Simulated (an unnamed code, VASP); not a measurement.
# Cross-check of Ga3Te3Cl (Pnma) between VASP and the unnamed code

Aim: how closely do two programs agree when they are given the same cell, functional and k mesh? Of the first pair: The structure shown is the start of the unnamed-code relaxation below; VASP solves that cell, so the two are compared at the walk's first step.

Main program and level: unnamed code; plane waves, with VASP 6.6.1 beside it; PBEsol.

### 1. The structure

It takes space group Pnma (No. 62, orthorhombic). Conventional cell: a = 10.963 Å, b = 4.115 Å, c = 19.208 Å, α = 90.00°, β = 90.00°, γ = 90.00°. Nearest to Ga lie 1 Ga at 2.43 Å and 3 Te at 2.65 to 2.69 Å. Ga has 1 Ga at 2.43 Å and 3 Te at 2.67 to 2.68 Å nearest. Ga has 1 Cl at 2.19 Å and 3 Te at 2.65 to 2.66 Å nearest. Nearest to Te lie 3 Ga at 2.66 to 2.68 Å. Te has 3 Ga at 2.65 to 2.69 Å nearest. Nearest to Te lie 3 Ga at 2.65 to 2.67 Å. Farther neighbours and most contacts between anions are not listed.

### 2. The unnamed code: relaxation, PBEsol

The unnamed code runs on its default PAW (the set named soft_2) files.

The two programs are compared at the cell with which this relaxation starts, whose forces are those of its first step.

input.yaml reads:

```yaml
crystal:
  lattice:
    - [10.9632116, 0.0, 0.0]
    - [0.0, 4.1148097, 0.0]
    - [0.0, 0.0, 19.2080309]
  atoms:
    - { symbol: Ga, position: [0.67712814, 0.25, 0.99448218] }
    - { symbol: Ga, position: [0.32287186, 0.75, 0.00551782] }
    - { symbol: Ga, position: [0.82287186, 0.75, 0.49448218] }
    - { symbol: Ga, position: [0.17712814, 0.25, 0.50551782] }
    - { symbol: Ga, position: [0.55981348, 0.25, 0.10187189] }
    - { symbol: Ga, position: [0.44018652, 0.75, 0.89812811] }
    - { symbol: Ga, position: [0.94018652, 0.75, 0.60187189] }
    - { symbol: Ga, position: [0.05981348, 0.25, 0.39812811] }
    - { symbol: Ga, position: [0.65295112, 0.25, 0.63695145] }
    - { symbol: Ga, position: [0.34704888, 0.75, 0.36304855] }
    - { symbol: Ga, position: [0.84704888, 0.75, 0.13695145] }
    - { symbol: Ga, position: [0.15295112, 0.25, 0.86304855] }
    - { symbol: Te, position: [0.73670647, 0.25, 0.19792953] }
    - { symbol: Te, position: [0.26329353, 0.75, 0.80207047] }
    - { symbol: Te, position: [0.76329353, 0.75, 0.69792953] }
    - { symbol: Te, position: [0.23670647, 0.25, 0.30207047] }
    - { symbol: Te, position: [0.66529252, 0.25, 0.49940699] }
    - { symbol: Te, position: [0.33470748, 0.75, 0.50059301] }
    - { symbol: Te, position: [0.83470748, 0.75, 0.99940699] }
    - { symbol: Te, position: [0.16529252, 0.25, 0.00059301] }
    - { symbol: Te, position: [0.58591259, 0.25, 0.86669118] }
    - { symbol: Te, position: [0.41408741, 0.75, 0.13330882] }
    - { symbol: Te, position: [0.91408741, 0.75, 0.36669118] }
    - { symbol: Te, position: [0.08591259, 0.25, 0.63330882] }
    - { symbol: Cl, position: [0.96059655, 0.25, 0.83200674] }
    - { symbol: Cl, position: [0.03940345, 0.75, 0.16799326] }
    - { symbol: Cl, position: [0.53940345, 0.75, 0.33200674] }
    - { symbol: Cl, position: [0.46059655, 0.25, 0.66799326] }
basis:
  ecutwfc: 420
  xc_grid: 2
hamiltonian:
  xc: pbesol
kpoints:
  mp_grid: { grid: [3, 7, 2] }
scf:
  occupations: { method: fermi_dirac, width: 0.01 }
  max_iter: 150
output:
  forces: true
  stress: true
relax:
  f_tol: 0.01
  max_steps: 60
  cell: {}
checkpoint:
  write: "../pbesol.run"
  compress: false
  write_wavefunctions: false
  write_every: 100000
```

Launch:

```sh
dft run input.yaml --threads 4 --pin off --max-ram 5652MiB --backend cpu --events-out ev --progress --plain --runs-dir out
```

Numbers of over 12 decimals in the logs are rounded to 6 here.

The log of the run:

```text
Engine: dft, aarch64-unknown-linux-gnu
Pseudopotentials: kind: paw
Pseudopotential: Ga, paw, valence charge 13, recommended cutoff 420 eV (normal), Ga.paw
Pseudopotential: Te, paw, valence charge 16, recommended cutoff 420 eV (normal), Te.paw
Pseudopotential: Cl, paw, valence charge 7, recommended cutoff 420 eV (normal), Cl.paw
Functional definition: PBEsol
  exchange = pbesol_x
  correlation = pbesol_c
Crystal: 28 atoms, lattice volume = 866.504 Å³
Basis set: ecut = 420 eV, 16881 PW (Γ), exchange–correlation on 150×60×270 points (8 copies of the dense FFT grid, shifted against one another)
Bands: 226, of which v1, the nominal top of the filled ones, is band 188 counted from 1 (187 counted from 0)
Symmetry: 8 space group operations
Space group: Pnma (ITA 62), of the structure as read, at distance tolerance 9.5e-5 Å
k-points: 16 of 42
Non-local potential: Ga, projectors of the file, l = 0: 2, l = 1: 2, l = 2: 3, l = 3: 1
Non-local potential: Te, projectors of the file, l = 0: 2, l = 1: 2, l = 2: 2, l = 3: 2
Non-local potential: Cl, projectors of the file, l = 0: 2, l = 1: 2, l = 2: 2
PAW form: soft (Blöchl's): semilocal exchange-correlation on the pseudo side does not see the compensation charge
PAW frozen core: Ga, regenerated for the run's functional, and the local potential with it (the file was generated under x = pbe(κ = 0.804, μ = 0.219515), c = pbe(β = 0.066725))
PAW frozen core: Te, regenerated for the run's functional, and the local potential with it (the file was generated under x = pbe(κ = 0.804, μ = 0.219515), c = pbe(β = 0.066725))
PAW frozen core: Cl, regenerated for the run's functional, and the local potential with it (the file was generated under x = pbe(κ = 0.804, μ = 0.219515), c = pbe(β = 0.066725))
PAW one-centre angular grid: Ga, 590 points (default); XC on 64 Gauss nodes
PAW one-centre angular grid: Te, 590 points (default); XC on 64 Gauss nodes
PAW one-centre angular grid: Cl, 110 points (default); XC on 64 Gauss nodes
Initial density: superposition of atomic densities (neutral atoms: chi_scale 0, normalization atom), corrected by the library's trained network
Initial wavefunctions: pseudopotential atomic-orbital guess
Functional: x = pbesol(κ = 0.804, μ = 0.123457), c = pbesol(β = 0.046)
SCF iter   1: F=—  HF=-131993.324278 eV  |F-HF|=—  |Δ(HF+E_count)|=         —  Δρ=2.86e-3  dr2=1.47e-1  ethr=1.77e-3  ⟨swp⟩=6.0  Hψ=14402  notcnv=0  defer=93
preconditioner: auto → Resta (q_TF=auto, 2.374 Å⁻¹)  ε∞=3.3  [insulator: Δε(μ)=1.272 eV  Ē_g=13.381 eV  σ=0.010 eV  W_gap=1.00  n_scr=212 (ndim 8)  ℏωp=20.2 eV  f_vac=0.117  D(μ)=0.00/eV (n_scr^D=0)  ε∞_Penn≈3.3]
SCF iter   2: F=—  HF=-131993.284499 eV  |F-HF|=—  |Δ(HF+E_count)|=   3.98e-2  Δρ=1.24e-3  dr2=1.80e-2  ethr=3.90e-5  ⟨swp⟩=3.9  Hψ=6451  notcnv=0  defer=469
SCF iter   3: F=—  HF=-131993.283530 eV  |F-HF|=—  |Δ(HF+E_count)|=   9.69e-4  Δρ=5.36e-4  dr2=3.57e-3  ethr=4.78e-6  ⟨swp⟩=2.4  Hψ=5871  notcnv=0  defer=469
SCF iter   4: F=—  HF=-131993.283932 eV  |F-HF|=—  |Δ(HF+E_count)|=   4.02e-4  Δρ=2.22e-4  dr2=6.11e-4  ethr=9.50e-7  ⟨swp⟩=2.0  Hψ=5270  notcnv=0  defer=469
SCF iter   5: F=—  HF=-131993.284132 eV  |F-HF|=—  |Δ(HF+E_count)|=   2.00e-4  Δρ=6.90e-5  dr2=6.99e-5  ethr=1.63e-7  ⟨swp⟩=2.0  Hψ=5118  notcnv=0  defer=469
SCF iter   6: F=—  HF=-131993.284202 eV  |F-HF|=—  |Δ(HF+E_count)|=   7.01e-5  Δρ=3.07e-5  dr2=8.17e-6  ethr=1.86e-8  ⟨swp⟩=2.0  Hψ=4875  notcnv=0  defer=469
SCF iter   7: F=—  HF=-131993.284213 eV  |F-HF|=—  |Δ(HF+E_count)|=   1.13e-5  Δρ=9.51e-6  dr2=1.03e-6  ethr=2.17e-9  ⟨swp⟩=2.0  Hψ=4875  notcnv=0  defer=469
SCF iter   8: F=-131993.284214 eV  HF=-131993.284214 eV  |F-HF|=1.65e-7  |Δ(HF+E_count)|=   8.99e-7  Δρ=2.94e-6  dr2=8.21e-8  ethr=2.66e-11  ⟨swp⟩=3.0  Hψ=13925  notcnv=0
SCF 1 converged in 8 iterations: F = -131993.284214 eV  dr2 = 8.21e-8
  greatest PAW one-centre occupation: 0.998 electrons in one spin orbital (limit 2), on the Te atom at site 21 (counted from 0), in its partial waves of l = 2
relax step   1: F+E_penalty+E_count = -131993.28421440 eV  Δ(F+E_penalty+E_count) = +0.000e0 eV  max|allowed force component| = 7.261e-2 eV/Å  Δτ_max = 0.0000 Å  P = -0.655 GPa  Ω = 866.504 Å³  (8 SCF iters, dr2 threshold 1.00e-7 eV, accepted)
[...]
relax step   6: F+E_penalty+E_count = -131993.39111531 eV  Δ(F+E_penalty+E_count) = -9.502e-4 eV  max|allowed force component| = 7.943e-3 eV/Å  Δτ_max = 0.0149 Å  P = +0.012 GPa  Ω = 817.818 Å³  energy of the carried Pulay correction = +7.887e-3 eV  (7 SCF iters, dr2 threshold 1.84e-8 eV, accepted)
[...]
relax step   7: F+E_penalty+E_count = -131993.38330822 eV  Δ(F+E_penalty+E_count) = +7.807e-3 eV  max|allowed force component| = 7.811e-3 eV/Å  Δτ_max = 0.0000 Å  P = +0.011 GPa  Ω = 817.818 Å³  stress off target by 2.40e-2 GPa  SCF on the basis re-selected at this cell (its energy is not comparable with the rows above)  (7 SCF iters)
basis re-selected at this cell: Δ(F+E_penalty+E_count) = +7.807e-3 eV, ΔP = -0.001 GPa vs the last step (what re-selecting the basis moved, of the pressure what is left beyond the Pulay correction that the steps carried, after the strain that the cell walked since its last selection, with what the two solves' SCF thresholds leave and, on support functions, any second-order correction that the steps lacked; it is no measure of the basis error at this ecutwfc). The dense FFT grid was sized anew with the basis: this SCF ran on 72×30×128 points, the steps before it on 75×30×135, so part of this shift can come from that change (see relax.cell in the input reference). [rest of the remark cut]
SCF converged after 7 iterations
Free energy (F): -131993.383308 eV
Harris-Foulkes:  -131993.383308 eV  (|F-HF|=8.73e-11)
Internal energy: -131993.383308 eV  (E = F + TS)
E sigma→0 (E₀):  -131993.383308 eV
Fermi energy:    6.879404 eV
--- Per-component energies (eV) ---
  E_band       = -4445.104125
  E_kinetic    = 4196.588776
  E_local      = -47912.550019  (includes V_loc(G=0)·N_el)
  E_nonlocal   = 1531.575259
  E_hartree    = 24824.306564
  E_xc         = -2721.870775
  E_vxc        = -2425.977865  (∫ρ·V_xc dr)
  E_paw        = -80975.196757  (= ΣΔE_a)
  E_vpaw       = -9483.349966  (= ΣTr[D̂ρ^β])
  E_aug_tail   = -0.003353  (compensation charges beyond the density's cutoff)
  E_ewald      = -30951.400248
  E_core_change = 15.167245  (= ΣΔE_core)
  E_smearing   = -0.000000  (= −TS)
  E_closure    = -0.000000  (closes the sum)
  Σ components = -131993.383308   (vs F -131993.383308, Δ=0.00e0)
--- Forces (eV/Å), atoms counted from 1 ---
  atom   1  Ga     0.00485400     0.00000000     0.00445856
  atom   2  Ga    -0.00485400     0.00000000    -0.00445856
  atom   3  Ga    -0.00485400     0.00000000     0.00445856
  atom   4  Ga     0.00485400     0.00000000    -0.00445856
  atom   5  Ga    -0.00276350    -0.00000000    -0.00441225
  atom   6  Ga     0.00276350    -0.00000000     0.00441225
  atom   7  Ga     0.00276350    -0.00000000    -0.00441225
  atom   8  Ga    -0.00276350    -0.00000000     0.00441225
  atom   9  Ga    -0.00781064     0.00000000    -0.00779892
  atom  10  Ga     0.00781064     0.00000000     0.00779892
  atom  11  Ga     0.00781064     0.00000000    -0.00779892
  atom  12  Ga    -0.00781064     0.00000000     0.00779892
  atom  13  Te     0.00086137     0.00000000     0.00316488
  atom  14  Te    -0.00086137     0.00000000    -0.00316488
  atom  15  Te    -0.00086137     0.00000000     0.00316488
  atom  16  Te     0.00086137     0.00000000    -0.00316488
  atom  17  Te    -0.00172715     0.00000000    -0.00163657
  atom  18  Te     0.00172715     0.00000000     0.00163657
  atom  19  Te     0.00172715     0.00000000    -0.00163657
  atom  20  Te    -0.00172715     0.00000000     0.00163657
  atom  21  Te    -0.00064576     0.00000000    -0.00174502
  atom  22  Te     0.00064576     0.00000000     0.00174502
  atom  23  Te     0.00064576     0.00000000    -0.00174502
  atom  24  Te    -0.00064576     0.00000000     0.00174502
  atom  25  Cl     0.00545687     0.00000000     0.00189134
  atom  26  Cl    -0.00545687     0.00000000    -0.00189134
  atom  27  Cl    -0.00545687     0.00000000     0.00189134
  atom  28  Cl     0.00545687     0.00000000    -0.00189134
  max |Σ_I F_I| component: 4.34e-18 eV/Å
--- Stress (GPa, compression-positive) ---
        0.024012       0.000000       0.000000
        0.000000       0.011394       0.000000
        0.000000       0.000000      -0.002749
  P = ⅓ Tr σ = 0.0109 GPa (0.109 kbar)
--- Relaxed structure (6 steps of the walk, 6 accepted, 1 SCFs on fresh bases) ---
  F+E_penalty+E_count = -131993.38330822 eV   max|allowed force component| = 7.811e-3 eV/Å   (the final SCF, on the basis selected at the relaxed cell)
  cell:  # Å, volume = 817.8185 Å³
    - [10.718698, 0.0, 0.0]
    - [0.0, 4.078682, 0.0]
    - [0.0, 0.0, 18.706606]
  atoms:
    - { symbol: Ga, position: [0.678834, 0.25, 0.992752] }
    - { symbol: Ga, position: [0.321166, 0.75, 0.00724776] }
    - { symbol: Ga, position: [0.821166, 0.75, 0.492752] }
    - { symbol: Ga, position: [0.178834, 0.25, 0.507248] }
    - { symbol: Ga, position: [0.560354, 0.25, 0.103458] }
    - { symbol: Ga, position: [0.439646, 0.75, 0.896542] }
    - { symbol: Ga, position: [0.939646, 0.75, 0.603458] }
    - { symbol: Ga, position: [0.060354, 0.25, 0.396542] }
    - { symbol: Ga, position: [0.647910, 0.25, 0.637618] }
    - { symbol: Ga, position: [0.352090, 0.75, 0.362382] }
    - { symbol: Ga, position: [0.852090, 0.75, 0.137618] }
    - { symbol: Ga, position: [0.147910, 0.25, 0.862382] }
    - { symbol: Te, position: [0.741067, 0.25, 0.201415] }
    - { symbol: Te, position: [0.258933, 0.75, 0.798585] }
    - { symbol: Te, position: [0.758933, 0.75, 0.701415] }
    - { symbol: Te, position: [0.241067, 0.25, 0.298585] }
    - { symbol: Te, position: [0.659408, 0.25, 0.497050] }
    - { symbol: Te, position: [0.340592, 0.75, 0.502950] }
    - { symbol: Te, position: [0.840592, 0.75, 0.997050] }
    - { symbol: Te, position: [0.159408, 0.25, 0.0029497] }
    - { symbol: Te, position: [0.587387, 0.25, 0.861716] }
    - { symbol: Te, position: [0.412613, 0.75, 0.138284] }
    - { symbol: Te, position: [0.912613, 0.75, 0.361716] }
    - { symbol: Te, position: [0.087387, 0.25, 0.638284] }
    - { symbol: Cl, position: [0.949977, 0.25, 0.830734] }
    - { symbol: Cl, position: [0.050023, 0.75, 0.169266] }
    - { symbol: Cl, position: [0.550023, 0.75, 0.330734] }
    - { symbol: Cl, position: [0.449977, 0.25, 0.669266] }
```

The job ended after 8.9 min (4 threads of Arm Neoverse V2, shared host; peak memory 4.5 GiB).

The column dr2 measures how far the density is from self-consistency, as an energy; F and HF (Harris–Foulkes) agree once it is small.

[end of part 1 of 3]

[Lines on the potential files, build, host, timing and source positions are cut from VASP's logs without a mark.]

[Logs are printed without paths, hosts, clocks, repeated set-up lines and the standing remarks that a program may print on its own settings, such as how far it seeks lower states.]

[Hosts, paths, dates, database ids (printed as entryN), source tags and the programs' standing remarks are cut or masked in the printed files.]

[VASP runs that did not converge can be left out without a line of their own.]
